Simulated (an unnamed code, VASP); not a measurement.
Two plane-wave programs on AlInSb2

INCAR

```
SYSTEM = AlInSb2
PREC     = Accurate       ! precision mode
ENCUT    = 520            ! plane-wave cutoff, eV
EDIFF    = 1E-6           ! SCF threshold, eV
ISMEAR   = 0              ! smearing method
SIGMA    = 0.1            ! smearing width, eV
LREAL    = .FALSE.        ! projectors in reciprocal space
LASPH    = .TRUE.         ! aspherical terms in the spheres
NELM     = 100            ! most SCF steps
ALGO     = Fast           ! electronic algorithm
ISIF     = 2              ! what is computed and relaxed
LWAVE    = .FALSE.        ! write WAVECAR
LCHARG   = .FALSE.        ! write CHGCAR
GGA      = PE             ! functional
NBANDS   = 21             ! bands
```

Contents of KPOINTS:

```
regular mesh
0
G
  4 4 4
  0 0 0
```

The input POSCAR:

```
AlInSb2
1.0
    4.5061655400      0.0000000000      0.0000000000
    0.0000000000      4.5061655400      0.0000000000
    0.0000000000      0.0000000000      6.3488229900
Al In Sb
1 1 2
Direct
    0.0000000000      0.0000000000      0.0000000000
    0.5000000000      0.5000000000      0.5000000000
    0.0000000000      0.5000000000      0.2333653700
    0.5000000000      0.0000000000      0.7666346300
```

Input for the unnamed code:

```yaml
crystal:
  lattice:
    - [4.50616554, 0.0, 0.0]
    - [0.0, 4.50616554, 0.0]
    - [0.0, 0.0, 6.34882299]
  atoms:
    - { symbol: Al, position: [0.0, 0.0, 0.0] }
    - { symbol: In, position: [0.5, 0.5, 0.5] }
    - { symbol: Sb, position: [0.0, 0.5, 0.23336537] }
    - { symbol: Sb, position: [0.5, 0.0, 0.76663463] }
basis:
  ecutwfc: 420
kpoints:
  mp_grid: { grid: [4, 4, 4] }
hamiltonian:
  xc: pbe
scf:
  occupations: { method: gaussian, width: 0.1 }
output:
  forces: true
  stress: true
  eigenvalues: true
```

The cell comes from a database or a generator and needn't be the stable form of this composition.

Alike in both runs: task single point; functional PBE; k mesh 4 × 4 × 4; occupations gaussian, width 0.1 eV; no spin polarisation.

```csv
,VASP,unnamed code
version,VASP 6.6.1,unnamed code
potentials or method,"VASP PAW PBE potentials, release 64 (Al, In_d, Sb)","scalar-relativistic, plane waves, PAW"
plane-wave cutoff (eV),520,420
valence electrons in the cell,26,46
```

```csv
,VASP,unnamed code,unnamed code less VASP
gap on the k mesh at the Fermi level (eV),0.45,0.45,-0.003
least direct gap on the mesh (eV),0.45,0.45,-0.003
pressure (GPa),1.4,1.3,-0.10
largest component of the traceless stress (GPa),0.28,0.28,-0.008
rms of the force components (eV/Å),0.031,0.039,+0.0075
```

Atom by atom the forces differ by 0.008 eV/Å (rms over components). The two sets of potentials don't hold the same shells in valence.

Caveats: spin-orbit coupling is left out, which moves the levels of the heavy elements. Expect the measured gap to be larger: semilocal functionals such as PBE lack the derivative discontinuity. A k mesh can miss the band edges.

Run times:

|  | unnamed code | VASP |
| --- | --- | --- |
| wall time | 2.7 s | not given |
| run on | 1 thread | 1 core |
| processor | Intel Xeon 6975P-C (Granite Rapids) | Intel Xeon 6975P-C (Granite Rapids) |
| launch command | `dft run input.yaml --threads 1 --pin off --max-ram 2048MiB --backend cpu --events-out ev --progress --plain --runs-dir out` | `mpirun -np 1 vasp_std > vasp.out` |

Each run was timed once on a host shared with other jobs, which can slow it. A run may also have computed things that aren't shown. The unnamed code was a development build.
